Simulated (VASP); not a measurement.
## GeW: the relaxed cell at several levels

How much does the cell of GeW depend on the functional? The levels: PBE, LDA, PBEsol, r2SCAN, PBE + D3(BJ), SCAN + D3(BJ), TPSS + D4, optB88-vdW and RPBE + D3(BJ). The cell is invented: it takes the structure of a Materials Project entry for MoWC2 (space group 25 there), with some of its atoms replaced by other elements, volume scaled by an estimate. It may not be a known or stable phase. LASPH is on for some levels and off for others; the table marks which.

Calculated with VASP 6.6.1; PBE; plane waves and PAW (W, Ge_d), in the first sound run; inputs show where later runs differ.

Report form: the programs' logs are mostly left out.

## 1. The structure

Before any relaxation, the start is as follows. Symmetry: Pmm2, No. 25, orthorhombic system. Conventional cell: a = 3.090 Å, b = 3.180 Å, c = 5.511 Å, α = 90.00°, β = 90.00°, γ = 90.00°. Nearest to W lie 6 Ge at 2.40 to 2.41 Å. Nearest to W lie 6 Ge at 2.39 to 2.40 Å. Ge has 6 W at 2.39 to 2.40 Å nearest. Nearest to Ge lie 6 W at 2.40 to 2.41 Å. It derives from MoWC2. it takes the structure of a Materials Project entry for MoWC2 (space group 25 there), with some of its atoms replaced by other elements, volume scaled by an estimate. Farther neighbours are not listed.

Structure file:

```
W Ge
1.0
     3.09024    0.00000    0.00000
     0.00000    3.18043    0.00000
     0.00000    0.00000    5.51119
W Ge
2 2
Cartesian
  1.5451 1.5902 0.9150
  1.5451 0.0000 3.6770
  0.0000 0.0000 5.5040
  0.0000 1.5902 2.7632
```

## 2. Relaxation with PBE

The start need not lie at this functional's minimum. ISIF = 3 frees volume, shape and positions, and EDIFFG sets the threshold on forces and stress at which the search stops. PBE, the usual starting point, adds the gradient of the density.

File INCAR:

```
SYSTEM = GeW
PREC = Accurate
ENCUT = 520
EDIFF = 1E-06
NELM = 100
ISMEAR = -1
SIGMA = 0.05
LREAL = .FALSE.
ALGO = Normal
GGA = PE
LORBIT = 11
LWAVE = .FALSE.
LCHARG = .FALSE.
KPAR = 2
IBRION = 2
NSW = 60
ISIF = 3
EDIFFG = -0.01
```

File POSCAR:

```
GeW
1.0
    3.0902380000      0.0000000000      0.0000000000
    0.0000000000      3.1804320000      0.0000000000
    0.0000000000      0.0000000000      5.5111910000
W Ge
2 2
Direct
    0.5000000000      0.5000000000      0.1660300800
    0.5000000000      0.0000000000      0.6671848100
    0.0000000000      0.0000000000      0.9987038200
    0.0000000000      0.5000000000      0.5013832800
```

File KPOINTS:

```
Automatic mesh
0
Gamma
6 6 4
0 0 0
```

The projector-augmented-wave data sets are W and Ge_d (PBE family, release 64).

On the command line:

```sh
$ mpirun -np 2 vasp_std
```

Wall time 4.6 min (2 MPI ranks of Intel Xeon Platinum 8375C at 2.90GHz (Ice Lake), shared host); peak memory 0.41 GiB.

The k-mesh is coarse for a metal. After so large a change of volume the plane waves of the start cell no longer fit, so the final stress carries a basis-set error. The data set W keeps the semicore shell frozen, which is cheaper and a little less accurate. The run keeps the 4 symmetry operations of its start, so it cannot find a distortion of lower symmetry.

The steps of the relaxation:

| step | energy less that of the first step (eV) | largest force (eV/Å) | pressure (GPa) | volume (Å³) |
| --- | --- | --- | --- | --- |
| 1 | 0.0000 | 0.2326 | 62.26 | 54.17 |
| 2 | 4.5633 | 0.0215 | -31.58 | 106.26 |
| 3 | -1.9854 | 0.0546 | -8.45 | 68.42 |
| 4 | -2.0435 | 0.0666 | -3.33 | 66.55 |
| 5 | -2.0482 | 0.0707 | -1.41 | 65.90 |
| 6 | -2.1562 | 0.0208 | -0.74 | 65.08 |
| 7 | -2.1968 | 0.0217 | 0.18 | 64.34 |
| 8 | -2.1787 | 0.1090 | 3.34 | 62.70 |
| 9 | -2.2072 | 0.0574 | 1.25 | 63.68 |
| 10 | -2.2019 | 0.0727 | -2.88 | 64.86 |
| 11 | -2.2099 | 0.0525 | -0.26 | 64.12 |
| 12 | -2.2106 | 0.0501 | -0.01 | 64.01 |
| 13 | -2.2106 | 0.0470 | -0.02 | 64.02 |
| 14 | -2.2108 | 0.0162 | 0.42 | 63.98 |
| 15 | -2.2108 | 0.0183 | 0.18 | 63.98 |
| 16 | -2.2107 | 0.0137 | -0.14 | 64.13 |
| 17 | -2.2108 | 0.0050 | 0.08 | 64.06 |
| 18 | -2.2108 | 0.0087 | -0.30 | 64.08 |
| 19 | -2.2108 | 0.0060 | 0.00 | 64.07 |

| cell as run | before | after | change |
| --- | --- | --- | --- |
| a (Å) | 3.090 | 3.625 | +17.3 % |
| b (Å) | 3.180 | 3.200 | +0.6 % |
| c (Å) | 5.511 | 5.522 | +0.2 % |
| volume (Å³/atom) | 13.54 | 16.02 | +18.3 % |

The relaxed structure:

```cif
data_structure
_symmetry_space_group_name_H-M 'P 1'
_symmetry_Int_Tables_number 1
_cell_length_a 3.6252
_cell_length_b 3.2004
_cell_length_c 5.5222
_cell_angle_alpha 90.000
_cell_angle_beta 90.000
_cell_angle_gamma 90.000
_cell_volume 64.07
loop_
_atom_site_label
_atom_site_type_symbol
_atom_site_fract_x
_atom_site_fract_y
_atom_site_fract_z
_atom_site_occupancy
W1 W 0.50000 0.50000 0.16621 1
W2 W 0.50000 0.00000 0.66625 1
Ge3 Ge 0.00000 0.00000 0.00037 1
Ge4 Ge 0.00000 0.50000 0.50047 1
```

Numbers from this step:

| Property | Result |
| --- | --- |
| electrons | 40 |
| bands | 24 |
| irreducible k-points | 48 |
| symmetry operations | 4 |
| free energy (TOTEN) | -34.16 eV |
| energy at zero smearing | -34.16 eV |
| Fermi energy | 7.764 eV |
| pressure | 1.13e-4 GPa |
| metallic | yes |
| SCF cycles over all ionic steps | 151 |

It ends with a largest force of 0.006 eV/Å and a pressure of 0.00 GPa.

## 3. Relaxation with LDA

This step: LDA; plane waves and PAW (W, Ge_d); invented cell (VASP 6.6.1).

LDA, the lowest rung, knows the local density alone.

Edit INCAR of step 2 so:

```diff
@@ -9,3 +9,3 @@
 ALGO = Normal
-GGA = PE
+GGA = CA
 LORBIT = 11
```

POSCAR is that of step 2.

KPOINTS is that of step 2.

On the command line:

```sh
$ mpirun -np 2 vasp_std
```

It took 5 min on 2 MPI ranks; peak memory 0.38 GiB.

The PAW data sets were made with PBE, though LDA sets exist; this is a small mismatch.

The steps of the relaxation:

| step | energy less that of the first step (eV) | largest force (eV/Å) | pressure (GPa) | volume (Å³) |
| --- | --- | --- | --- | --- |
| 1 | 0.0000 | 0.2247 | 49.24 | 54.17 |
| 2 | 3.9831 | 0.0190 | -36.87 | 93.35 |
| 3 | -1.2926 | 0.0718 | -7.39 | 64.73 |
| 4 | -1.3225 | 0.0823 | -3.01 | 63.46 |
| 5 | -1.3240 | 0.0849 | -2.39 | 63.15 |
| 6 | -1.3237 | 0.0869 | -1.44 | 62.93 |
| 7 | -1.4524 | 0.0220 | -0.09 | 62.02 |
| 8 | -1.4900 | 0.0305 | 1.18 | 61.30 |
| 9 | -1.4600 | 0.1358 | 5.09 | 59.70 |
| 10 | -1.4960 | 0.0650 | 2.21 | 60.77 |
| 11 | -1.4790 | 0.0776 | -5.16 | 62.57 |
| 12 | -1.5017 | 0.0604 | -0.25 | 61.38 |
| 13 | -1.5025 | 0.0519 | -0.09 | 61.29 |
| 14 | -1.5025 | 0.0543 | 0.04 | 61.29 |
| 15 | -1.5028 | 0.0210 | -0.11 | 61.29 |
| 16 | -1.5028 | 0.0179 | -0.12 | 61.29 |
| 17 | -1.5027 | 0.0086 | 0.13 | 61.20 |
| 18 | -1.5028 | 0.0123 | 0.06 | 61.27 |
| 19 | -1.5028 | 0.0138 | 0.04 | 61.27 |
| 20 | -1.5028 | 0.0040 | -0.09 | 61.28 |
| 21 | -1.5028 | 0.0048 | -0.08 | 61.27 |

| cell as run | before | after | change |
| --- | --- | --- | --- |
| a (Å) | 3.090 | 3.568 | +15.5 % |
| b (Å) | 3.180 | 3.156 | -0.8 % |
| c (Å) | 5.511 | 5.442 | -1.2 % |
| volume (Å³/atom) | 13.54 | 15.32 | +13.1 % |

The relaxed structure:

```xyz
4
Lattice="3.5677 0.0000 0.0000 0.0000 3.1558 0.0000 0.0000 0.0000 5.4423" Properties=species:S:1:pos:R:3 pbc="T T T"
W     1.7839    1.5779    0.9045
W     1.7839    0.0000    3.6256
Ge    0.0000    0.0000    5.4447
Ge    0.0000    1.5779    2.7238
```

This step gave:

| Item | Value |
| --- | --- |
| free energy (TOTEN) | -38.40 eV |
| energy at zero smearing | -38.40 eV |
| Fermi energy | 7.962 eV |
| pressure | -0.07932 GPa |
| SCF cycles over all ionic steps | 157 |

It ends at 15.32 Å³/atom, +13.1 % from the start, with -0.08 GPa left.

## 4. Relaxation with PBEsol

This step: PBEsol; plane waves and PAW (W, Ge_d); invented cell (VASP 6.6.1).

PBEsol restores the gradient expansion of exchange and is tuned for the cells of solids.

Edit INCAR of step 3 so:

```diff
@@ -9,3 +9,3 @@
 ALGO = Normal
-GGA = CA
+GGA = PS
 LORBIT = 11
```

POSCAR is that of step 3.

KPOINTS is that of step 3.

On the command line:

```sh
$ mpirun -np 2 vasp_std
```

It took 5.8 min on 2 MPI ranks; peak memory 0.42 GiB.

The PAW data sets were made with PBE, which is usual practice but a small mismatch for other functionals.

The steps of the relaxation (22 of 26):

| step | energy less that of the first step (eV) | largest force (eV/Å) | pressure (GPa) | volume (Å³) |
| --- | --- | --- | --- | --- |
| 1 | 0.0000 | 0.2267 | 53.30 | 54.17 |
| 2 | 4.2097 | 0.0165 | -35.45 | 97.24 |
| 3 | -1.5011 | 0.0668 | -7.77 | 65.86 |
| 5 | -1.5411 | 0.0804 | -1.85 | 64.01 |
| 6 | -1.6732 | 0.0199 | -0.90 | 63.09 |
| 7 | -1.7176 | 0.0291 | 0.28 | 62.34 |
| 8 | -1.7042 | 0.1288 | 3.97 | 60.70 |
| 9 | -1.7302 | 0.0757 | 1.76 | 61.56 |
| 11 | -1.7181 | 0.0769 | -4.14 | 63.09 |
| 12 | -1.7340 | 0.0593 | -0.21 | 62.10 |
| 13 | -1.7348 | 0.0523 | -0.02 | 62.02 |
| 14 | -1.7348 | 0.0496 | -0.08 | 62.02 |
| 15 | -1.7349 | 0.0161 | 0.27 | 61.94 |
| 16 | -1.7349 | 0.0222 | 0.13 | 61.96 |
| 18 | -1.7349 | 0.0205 | 0.25 | 61.96 |
| 19 | -1.7350 | 0.0220 | 0.03 | 62.06 |
| 20 | -1.7350 | 0.0138 | 0.21 | 62.03 |
| 21 | -1.7350 | 0.0194 | -0.17 | 62.05 |
| 22 | -1.7350 | 0.0159 | 0.08 | 62.04 |
| 24 | -1.7350 | 0.0108 | 0.10 | 62.06 |
| 25 | -1.7350 | 0.0044 | -0.30 | 62.07 |
| 26 | -1.7350 | 0.0085 | -0.01 | 62.06 |

| cell as run | before | after | change |
| --- | --- | --- | --- |
| a (Å) | 3.090 | 3.600 | +16.5 % |
| b (Å) | 3.180 | 3.161 | -0.6 % |
| c (Å) | 5.511 | 5.454 | -1.0 % |
| volume (Å³/atom) | 13.54 | 15.52 | +14.6 % |

The relaxed structure:

```xyz
4
Lattice="3.6002 0.0000 0.0000 0.0000 3.1609 0.0000 0.0000 0.0000 5.4538" Properties=species:S:1:pos:R:3 pbc="T T T"
W     1.8001    1.5805    0.9066
W     1.8001    0.0000    3.6336
Ge    0.0000    0.0000    5.4558
Ge    0.0000    1.5805    2.7294
```

It ends at 15.52 Å³/atom, +14.6 % from the start, with -0.01 GPa left.

## 5. Relaxation with r2SCAN

This step: r2SCAN; plane waves and PAW (W, Ge_d); invented cell (VASP 6.6.1).

r2SCAN adds the kinetic-energy density, costs more than a GGA and is run with LASPH.

Edit INCAR of step 4 so:

```diff
@@ -9,3 +9,4 @@
 ALGO = Normal
-GGA = PS
+METAGGA = R2SCAN
+LASPH = .TRUE.
 LORBIT = 11
```

POSCAR is that of step 4.

KPOINTS is that of step 4.

On the command line:

```sh
$ mpirun -np 2 vasp_std
```

The job ended after 15 min (2 MPI ranks; peak memory 0.44 GiB).

The run was stopped at its time limit, by a STOPCAR file.

By then 20 ionic steps had been finished.

More ranks or a longer limit would be the way on, or going on from the last geometry.

## 6. Relaxation with PBE + D3(BJ)

This step: PBE with D3(BJ); plane waves and PAW (W, Ge_d); invented cell (VASP 6.6.1).

A dispersion term adds the long-range attraction that semilocal functionals lack. D3 with Becke-Johnson damping keeps a finite attraction at short range.

Edit INCAR of step 5 so:

```diff
@@ -9,4 +9,4 @@
 ALGO = Normal
-METAGGA = R2SCAN
-LASPH = .TRUE.
+GGA = PE
+IVDW = 12
 LORBIT = 11
```

POSCAR is that of step 5.

KPOINTS is that of step 5.

On the command line:

```sh
$ mpirun -np 2 vasp_std
```

It took 3.6 min on 2 MPI ranks; peak memory 0.42 GiB.

Dispersion corrections of this kind ignore metallic screening and tend to overbind metals.

It ends at 15.56 Å³/atom, +14.9 % from the start, with 0.06 GPa left.

## 7. Relaxation with SCAN + D3(BJ)

This step: SCAN with D3(BJ); plane waves and PAW (W, Ge_d); invented cell (VASP 6.6.1).

SCAN adds the kinetic-energy density; it is numerically more delicate than r2SCAN.

Edit INCAR of step 6 so:

```diff
@@ -9,4 +9,5 @@
 ALGO = Normal
-GGA = PE
+METAGGA = SCAN
 IVDW = 12
+LASPH = .TRUE.
 LORBIT = 11
```

POSCAR is that of step 6.

KPOINTS is that of step 6.

On the command line:

```sh
$ mpirun -np 2 vasp_std
```

The job ended after 14 min (2 MPI ranks; peak memory 0.43 GiB).

It ends at 15.28 Å³/atom, +12.9 % from the start, with -0.02 GPa left.

## 8. Relaxation with TPSS + D4

This step: TPSS with D4; plane waves and PAW (W, Ge_d); invented cell (VASP 6.6.1).

TPSS is an older meta-GGA. D4 lets the coefficients depend on atomic charges too.

Edit INCAR of step 7 so:

```diff
@@ -9,4 +9,4 @@
 ALGO = Normal
-METAGGA = SCAN
-IVDW = 12
+METAGGA = TPSS
+IVDW = 13
 LASPH = .TRUE.
```

POSCAR is that of step 7.

KPOINTS is that of step 7.

On the command line:

```sh
$ mpirun -np 2 vasp_std
```

Run time: 15 min. Hardware: 2 MPI ranks; peak memory 0.47 GiB.

The run was stopped at its time limit, by a STOPCAR file.

By then 19 ionic steps had been finished.

More ranks or a longer limit would be the way on, or going on from the last geometry.

## 9. Relaxation with optB88-vdW

This step: optB88-vdW; plane waves and PAW (W, Ge_d); invented cell (VASP 6.6.1).

optB88-vdW pairs nonlocal correlation with a B88-type exchange refitted to the binding of molecular dimers. LUSE_VDW switches on a nonlocal correlation term for dispersion.

Edit INCAR of step 8 so:

```diff
@@ -9,4 +9,7 @@
 ALGO = Normal
-METAGGA = TPSS
-IVDW = 13
+GGA = BO
+AGGAC = 0
+LUSE_VDW = .TRUE.
+PARAM1 = 0.1833333333
+PARAM2 = 0.22
 LASPH = .TRUE.
```

POSCAR is that of step 8.

KPOINTS is that of step 8.

On the command line:

```sh
$ mpirun -np 2 vasp_std
```

The job ended after 13 min (2 MPI ranks; peak memory 0.75 GiB; 26 min of CPU time).

It ends at 16.11 Å³/atom, +19.0 % from the start, with 0.00 GPa left.

## 10. Relaxation with RPBE + D3(BJ)

This step: RPBE with D3(BJ); plane waves and PAW (W, Ge_d); invented cell (VASP 6.6.1).

RPBE by itself binds more weakly than PBE and expands cells.

Edit INCAR of step 9 so:

```diff
@@ -9,8 +9,4 @@
 ALGO = Normal
-GGA = BO
-AGGAC = 0
-LUSE_VDW = .TRUE.
-PARAM1 = 0.1833333333
-PARAM2 = 0.22
-LASPH = .TRUE.
+GGA = RP
+IVDW = 12
 LORBIT = 11
```

POSCAR is that of step 9.

KPOINTS is that of step 9.

On the command line:

```sh
$ mpirun -np 2 vasp_std
```

It took 4.2 min on 2 MPI ranks; peak memory 0.43 GiB.

It ends at 13.61 Å³/atom, +0.5 % from the start, with 0.05 GPa left.

## 11. The cells as a table

This step: relaxed cells at several levels; plane waves and PAW; invented cell (VASP 6.6.1).

No new run; the numbers come from the runs before.

Cost is the wall time of each run times its ranks; LASPH differs between rows, which moves results and costs too. Results by level, by row:

| level | volume (Å³/atom) | change from the start (%) | cost (core minutes) | LASPH |
| --- | --- | --- | --- | --- |
| PBE | 16.02 | 18.3 | 9.17 | off |
| LDA | 15.32 | 13.1 | 9.9 | off |
| PBEsol | 15.52 | 14.6 | 11.5 | off |
| PBE + D3(BJ) | 15.56 | 14.9 | 7.17 | off |
| SCAN + D3(BJ) | 15.28 | 12.9 | 28.7 | on |
| optB88-vdW | 16.11 | 19 | 26.1 | on |
| RPBE + D3(BJ) | 13.61 | 0.5 | 8.4 | off |

## 12. Summary of results

```json
{"volume, PBE": "16.02 Å³/atom", "volume, LDA": "15.32 Å³/atom", "volume, PBEsol": "15.52 Å³/atom", "volume, PBE + D3(BJ)": "15.56 Å³/atom", "volume, SCAN + D3(BJ)": "15.28 Å³/atom", "volume, optB88-vdW": "16.11 Å³/atom", "volume, RPBE + D3(BJ)": "13.61 Å³/atom"}
```

For GeW the levels give volumes between 13.61 Å³/atom (RPBE + D3(BJ)) and 16.11 Å³/atom (optB88-vdW), a spread of 18.4 %, while the cost of the finished runs spans a factor of 4.0. The costs hold the number of ionic steps as well as the price of the functional. Pairwise corrections of the D and TS kind ignore the screening in a metal, so they may overbind here. Within 0.02 Å the relaxed cells fall into different space groups: Amm2 and P-6m2. The k-sampling is coarse for a metal, so the Fermi level, pressures and the shape of the cell carry errors. Spin-orbit coupling is left out. LASPH is on for some levels and off for others, so differences between them are not the functional's alone. Not obtained: r2SCAN, because the run hit its time limit. Not obtained: TPSS + D4, because the run hit its time limit. Each is a single relaxation on the plane waves of the start cell, so larger changes of volume carry a basis-set error that was not tested here. Zero-point and thermal expansion are not included. Nothing here tests the cell against competing phases.

[Lines on the potential files, build, host, timing and source positions are cut from VASP's logs without a mark.]

[Logs are printed without paths, hosts, clocks, repeated set-up lines and the standing remarks that a program may print on its own settings, such as how far it seeks lower states.]

[Hosts, paths, dates, database ids (printed as entryN), source tags and the programs' standing remarks are cut or masked in the printed files.]

[A measured line is paired with the nearest computed mode of its activity, which favours agreement.]

[In band tables of VASP the shares of atoms and orbitals are scaled to a sum of 1 inside the atoms' spheres.]
